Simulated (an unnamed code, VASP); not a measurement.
# Cross-check of WC (Qusongite) between VASP and the unnamed code, part 2 of 2

One calculation is typed for both programs; each brings its own data sets. How far apart do they land? The cell is taken from a series of runs on this material, whose earlier steps may have relaxed, scaled, displaced or heated it; both programs get it as it stands.

VASP 6.6.1 and the unnamed code.

So far: Starting point; the unnamed code: zone-centre phonons, r2SCAN.

## Step 3: VASP: zone-centre phonons, r2SCAN

Level of this step: r2SCAN; plane waves and PAW (W, C) (VASP).

The same cell, functional, mesh and smearing now go to VASP, with its own data sets.

Lines of VASP's logs that name or quote its potential files are left out.

INCAR reads:

```
SYSTEM = WC
PREC = Accurate
ENCUT = 660
EDIFF = 1E-08
NELM = 120
ISMEAR = 1
SIGMA = 0.2
LREAL = .FALSE.
ALGO = Normal
METAGGA = R2SCAN
LASPH = .TRUE.
NBANDS = 11
LORBIT = 11
LWAVE = .FALSE.
LCHARG = .FALSE.
ISIF = 2
IBRION = 6
NFREE = 2
POTIM = 0.015
NSW = 1
GGA_COMPAT = .FALSE.
LMIXTAU = .TRUE.
KPAR = 2
```

POSCAR reads:

```
WC
1.0
    2.9124714041      0.0000000000      0.0000000000
   -1.4562357020      2.5222742237      0.0000000000
    0.0000000000      0.0000000000      2.8368656262
W C
1 1
Direct
    0.0000000000      0.0000000000      0.0000000000
    0.6666666667      0.3333333333      0.5000000000
```

KPOINTS reads:

```
Automatic mesh
0
Gamma
18 18 16
0 0 0
```

Potentials, in the order of the species: W and C (PBE family, release 64).

Started as:

```sh
$ mpirun -np 2 vasp_std
```

Numbers of over 12 decimals in the logs are rounded to 6 here.

Output:

```text
[banner, memory and clock lines left out]
running    2 mpi-ranks, on    1 nodes
 distrk:  each k-point on    1 cores,    2 groups
 distr:  one band on    1 cores,    1 groups

 POSCAR found type information on POSCAR W C
 POSCAR found :  2 types and       2 ions
|                                                                             |
|               ----> ADVICE to this user running VASP <----                  |
|                                                                             |
|     You enforced a specific xc type in the INCAR file but a different       |
|     [... a line on the potential file left out ...]
|     I HOPE YOU KNOW WHAT YOU ARE DOING!                                     |
|                                                                             |

 LDA part: xc-table for (None), standard interpolation
 POSCAR, INCAR and KPOINTS ok, starting setup
 FFT: planning ... GRIDC
 FFT: planning ... GRID_SOFT
 FFT: planning ... GRID
 WAVECAR not read
 entering main loop
       N       E                     dE             d eps       ncg     rms          rms(c)
DAV:   1    -0.284213665581E+01   -0.28421E+01   -0.60367E+03  7326   0.105E+03
DAV:   2    -0.621131635525E+02   -0.59271E+02   -0.56135E+02  8423   0.234E+02
DAV:   3    -0.647802938226E+02   -0.26671E+01   -0.26289E+01  9137   0.410E+01
DAV:   4    -0.648008245660E+02   -0.20531E-01   -0.20522E-01  8091   0.412E+00
DAV:   5    -0.648009181955E+02   -0.93629E-04   -0.93627E-04  8956   0.279E-01    0.310E+01
DAV:   6    -0.614361433466E+02    0.33648E+01   -0.11012E+01  8422   0.208E+01    0.113E+01
DAV:   7    -0.616664523258E+02   -0.23031E+00   -0.52019E-01  7629   0.646E+00    0.786E+00
DAV:   8    -0.614411940252E+02    0.22526E+00   -0.17833E-01  8202   0.390E+00    0.126E+00
DAV:   9    -0.617342549607E+02   -0.29306E+00   -0.20424E-01  8016   0.412E+00    0.432E-01
DAV:  10    -0.617435594790E+02   -0.93045E-02   -0.32050E-02  8034   0.153E+00    0.348E-01
DAV:  11    -0.617439615798E+02   -0.40210E-03   -0.27578E-03  7542   0.472E-01    0.292E-01
DAV:  12    -0.617433967721E+02    0.56481E-03   -0.33466E-03  9981   0.416E-01    0.133E-01
DAV:  13    -0.617440858328E+02   -0.68906E-03   -0.11899E-03  9607   0.251E-01    0.459E-02
DAV:  14    -0.617440919338E+02   -0.61010E-05   -0.87603E-05  7896   0.104E-01    0.796E-03
DAV:  15    -0.617440932774E+02   -0.13435E-05   -0.11331E-06  8640   0.111E-02    0.788E-03
DAV:  16    -0.617440908291E+02    0.24483E-05   -0.23464E-06  8870   0.144E-02    0.626E-03
DAV:  17    -0.617440932667E+02   -0.24376E-05   -0.12264E-06  7668   0.101E-02    0.338E-03
DAV:  18    -0.617440931786E+02    0.88074E-07   -0.55810E-08  8606   0.227E-03    0.317E-03
DAV:  19    -0.617440932505E+02   -0.71868E-07   -0.25544E-08  5165   0.147E-03    0.244E-03
DAV:  20    -0.617440931306E+02    0.11985E-06   -0.72889E-09  3711   0.776E-04    0.238E-04
DAV:  21    -0.617440931899E+02   -0.59314E-07   -0.17627E-09  3699   0.390E-04    0.216E-04
DAV:  22    -0.617440931998E+02   -0.98530E-08   -0.11636E-09  3681   0.306E-04
   1 F= -.61744093E+02 E0= -.61744070E+02  d E =-.697259E-04
[... from here on, the cycles between the ionic steps are left out ...]
   2 F= -.61742317E+02 E0= -.61742306E+02  d E =-.334234E-04
   3 F= -.61742317E+02 E0= -.61742306E+02  d E =-.334270E-04
   4 F= -.61742596E+02 E0= -.61742568E+02  d E =-.841113E-04
   5 F= -.61742596E+02 E0= -.61742568E+02  d E =-.841114E-04
   6 F= -.61742317E+02 E0= -.61742306E+02  d E =-.334230E-04
   7 F= -.61742317E+02 E0= -.61742306E+02  d E =-.334237E-04
   8 F= -.61742596E+02 E0= -.61742568E+02  d E =-.841023E-04
 Finite differences progress:
  Degree of freedom:   4/  4
  Displacement:        1/  2
  Total:               7/  8
 bond charge predicted
       N       E                     dE             d eps       ncg     rms          rms(c)
DAV:   1    -0.617432070231E+02   -0.61058E-03   -0.12985E+00 11625   0.726E+00    0.268E-01
DAV:   2    -0.617425401946E+02    0.66683E-03   -0.10972E-02 12756   0.106E+00    0.151E-01
DAV:   3    -0.617414270537E+02    0.11131E-02   -0.38593E-03 11850   0.522E-01    0.580E-02
DAV:   4    -0.617425484308E+02   -0.11214E-02   -0.10256E-03 11631   0.270E-01    0.336E-02
DAV:   5    -0.617425868879E+02   -0.38457E-04   -0.18993E-05 13170   0.402E-02    0.225E-02
DAV:   6    -0.617425920258E+02   -0.51379E-05   -0.23527E-05 12651   0.341E-02    0.280E-03
DAV:   7    -0.617425962536E+02   -0.42278E-05   -0.38158E-06 11706   0.175E-02    0.131E-03
DAV:   8    -0.617425962401E+02    0.13560E-07   -0.14407E-06 12420   0.113E-02    0.109E-03
DAV:   9    -0.617425964371E+02   -0.19703E-06   -0.43495E-07 12057   0.597E-03    0.213E-04
DAV:  10    -0.617425964513E+02   -0.14167E-07   -0.24571E-08 13158   0.149E-03    0.948E-05
DAV:  11    -0.617425964582E+02   -0.69637E-08   -0.40881E-09  5820   0.652E-04
   9 F= -.61742596E+02 E0= -.61742568E+02  d E =-.841117E-04
 Finite differences progress:
  Degree of freedom:   4/  4
  Displacement:        2/  2
  Total:               8/  8
```

Parts of OUTCAR (step 3):

```text
ion  position               nearest neighbor table
   1  0.000  0.000  0.000-   2 2.20   2 2.20   2 2.20   2 2.20   2 2.20   2 2.20
   2  0.667  0.333  0.500-   1 2.20   1 2.20   1 2.20   1 2.20   1 2.20   1 2.20

  LATTYP: Found a hexagonal cell.
 ALAT       =     2.9124714041
 C/A-ratio  =     0.9740406797

 Subroutine GETGRP returns: Found 12 space group operations
 (whereof 12 operations were pure point group operations)

The static configuration has the point symmetry D_3h.

 Found    333 irreducible k-points:

   k-points           NKPTS =    333   k-points in BZ     NKDIM =    333   number of bands    NBANDS=     11

   dimension x,y,z NGX =    24 NGY =   24 NGZ =   24
   dimension x,y,z NGXF=    48 NGYF=   48 NGZF=   48

   ENCUT  =  660.0 eV  48.51 Ry    6.96 a.u.   6.10  6.10  5.94*2*pi/ulx,y,z

   NELECT =      10.0000    total number of electrons

 k-points in reciprocal lattice and weights: Automatic mesh
   0.00000000  0.00000000  0.00000000       0.000
   0.05555556  0.00000000  0.00000000       0.001
   0.11111111  0.00000000  0.00000000       0.001
   0.16666667  0.00000000  0.00000000       0.001
   0.22222222  0.00000000  0.00000000       0.001
   0.27777778  0.00000000  0.00000000       0.001
   0.33333333 -0.00000000  0.00000000       0.001
   0.38888889  0.00000000  0.00000000       0.001
   0.44444444  0.00000000  0.00000000       0.001
[...]
0.33333333  0.27777778  0.50000000       0.002
   0.33333333  0.33333333  0.50000000       0.000

 average (electrostatic) potential at core
       1 -43.1016       2 -48.1524

 E-fermi :   8.1173

 k-point     1 :       0.0000    0.0000    0.0000
  band No.  band energies     occupation
      1      -7.0631      2.00000
      2       3.6652      2.00000
      3       4.6486      2.00000
      4       4.6486      2.00000
      5       8.3095     -0.04121
      6      11.4465     -0.00000
      7      11.4465     -0.00000
      8      14.0970      0.00000
      9      14.0970      0.00000
    ...

 k-point     2 :       0.0556    0.0000    0.0000
  band No.  band energies     occupation
      1      -6.9836      2.00000
      2       3.6984      2.00000
      3       4.5224      2.00000
      4       4.7272      2.00000
      5       8.0322      1.65324
      6      11.4166     -0.00000
      7      11.7537     -0.00000
      8      13.9133      0.00000
      9      14.0344      0.00000
     10      15.2916      0.00000
    ...

 k-point     3 :       0.1111    0.0000    0.0000
  band No.  band energies     occupation
      1      -6.7504      2.00000
      2       3.6726      2.00000
      3       4.3109      2.00000
      4       4.9574      2.00000
      5       7.4181      2.00001
      6      11.3316     -0.00000
      7      12.4445      0.00000
      8      13.4496      0.00000
      9      13.8632      0.00000
     10      15.9751      0.00000
    ...

  Total       -0.2025166     -0.2025166     -0.1687681     -0.0000000     -0.0000000     -0.0000000
  in kB      -15.5696347    -15.5696347    -12.9750289     -0.0000000     -0.0000000     -0.0000000
  external PRESSURE =     -14.7047661 kB  Pullay stress =       0.0000000 kB

  energy-cutoff  :      660.00
  volume of cell :       20.84
      direct lattice vectors                 reciprocal lattice vectors
     2.912471404  0.000000000  0.000000000     0.343351011  0.198233798  0.000000000
    -1.456235702  2.522274224  0.000000000     0.000000000  0.396467597  0.000000000
     0.000000000  0.000000000  2.836865626     0.000000000  0.000000000  0.352501716

 POSITION                                       TOTAL-FORCE (eV/Angst)
 -----------------------------------------------------------------------------------
      0.00000      0.00000      0.00000        -0.000000      0.000000     -0.199687
      1.45624      0.84076      1.40343         0.000000     -0.000000      0.199687
 -----------------------------------------------------------------------------------
    total drift:                               -0.000000      0.000000     -0.000033

  FREE ENERGIE OF THE ION-ELECTRON SYSTEM (eV)
  ---------------------------------------------------
  free  energy   TOTEN  =       -61.7425964582 eV

  energy  without entropy=      -61.7425123465  energy(sigma->0) =      -61.74256842

 Eigenvectors and eigenvalues of the dynamical matrix
 ----------------------------------------------------

   1 f  =   18.501199 THz   116.246460 2PiTHz  617.133559 cm-1    76.514775 meV
             X         Y         Z           dx          dy          dz
      0.000000  0.000000  0.000000    -0.226932   -0.099095   -0.000000
      1.456236  0.840758  1.418433     0.887895    0.387718    0.000000

   2 f  =   18.501199 THz   116.246460 2PiTHz  617.133559 cm-1    76.514775 meV
             X         Y         Z           dx          dy          dz
      0.000000  0.000000  0.000000     0.099095   -0.226932    0.000000
      1.456236  0.840758  1.418433    -0.387718    0.887895    0.000000

   3 f  =   16.987896 THz   106.738099 2PiTHz  566.655217 cm-1    70.256261 meV
             X         Y         Z           dx          dy          dz
      0.000000  0.000000  0.000000     0.000000   -0.000000   -0.247653
      1.456236  0.840758  1.418433    -0.000000    0.000000    0.968849

   4 f/i=    0.000247 THz     0.001551 2PiTHz    0.008235 cm-1     0.001021 meV
             X         Y         Z           dx          dy          dz
      0.000000  0.000000  0.000000    -0.134467   -0.959479    0.000000
      1.456236  0.840758  1.418433    -0.034368   -0.245228    0.000000

   5 f/i=    0.000247 THz     0.001551 2PiTHz    0.008235 cm-1     0.001021 meV
             X         Y         Z           dx          dy          dz
      0.000000  0.000000  0.000000     0.959479   -0.134467   -0.000000
      1.456236  0.840758  1.418433     0.245228   -0.034368    0.000000

   6 f/i=    0.000288 THz     0.001808 2PiTHz    0.009600 cm-1     0.001190 meV
             X         Y         Z           dx          dy          dz
      0.000000  0.000000  0.000000     0.000000   -0.000000   -0.968849
      1.456236  0.840758  1.418433    -0.000000    0.000000   -0.247653

 ELASTIC MODULI CONTR FROM IONIC RELAXATION (kBar)
 Direction    XX          YY          ZZ          XY          YZ          ZX
 --------------------------------------------------------------------------------
 XX        -140.3855    140.3855      0.0000     -0.0000      0.0000      0.0000
 YY         140.3855   -140.3855     -0.0000     -0.0000     -0.0000     -0.0000
 ZZ           0.0000     -0.0000     -0.0000      0.0000     -0.0000      0.0000
 XY          -0.0000     -0.0000      0.0000   -140.3855      0.0000      0.0000
 YZ           0.0000     -0.0000     -0.0000      0.0000     -0.0000      0.0000
 ZX           0.0000     -0.0000      0.0000      0.0000      0.0000     -0.0000
 --------------------------------------------------------------------------------

 total charge
# of ion       s       p       d       tot
------------------------------------------
    1        0.612   0.886   4.353   5.851
    2        0.870   1.564   0.000   2.433
--------------------------------------------------
tot          1.481   2.449   4.353   8.284

[... 3 further parts left out ...]
```

The last energy, forces, stress and levels in OUTCAR belong to the last displaced cell, not to the cell of POSCAR.

Levels, forces or a CONTCAR printed for this step are those of its last displaced cell, not of the structure at rest.

## Step 4: Comparison

Known differences besides the potentials themselves: VASP keeps PBE cores, the unnamed code makes them for the functional; the data sets hold 18 valence electrons in the unnamed code (on its PAW soft_1 files) and 10 in VASP; the cutoff is 500 eV in the unnamed code and 660 eV in VASP; VASP uses finite displacements, the unnamed code perturbation theory. Total energies have different zeros and are not compared.

Compared:

```tsv
quantity	unnamed code	VASP	difference
optical mode 1 (cm⁻¹)	569.3	566.7	+0.46 %
optical mode 2 to 3 (cm⁻¹)	614.5	617.1	-0.42 %
```

Modes are paired by rising frequency, not by their patterns, so a pair may set unlike modes beside each other; they are those without the splitting of longitudinal modes.

## Step 5: Results

* r.m.s. difference of the optical zone-centre modes, each program's sorted by frequency (zone-centre phonons, r2SCAN): 2.6 cm⁻¹

What this shows: The r.m.s. difference of the optical zone-centre modes, each program's sorted by frequency is 2.6 cm⁻¹ (zone-centre phonons, r2SCAN). The data sets hold unlike numbers of valence electrons (18 in the unnamed code and 10 in VASP), so part of the differences may come from the potentials. Such differences can come from data sets, numerical settings and the points named under the comparisons, not from the functional's error against experiment.

[Lines on the potential files, build, host, timing and source positions are cut from VASP's logs without a mark.]

[Logs are printed without paths, hosts, clocks, repeated set-up lines and the standing remarks that a program may print on its own settings, such as how far it seeks lower states.]

[Hosts, paths, dates, database ids (printed as entryN), source tags and the programs' standing remarks are cut or masked in the printed files.]

[VASP runs that did not converge can be left out without a line of their own.]
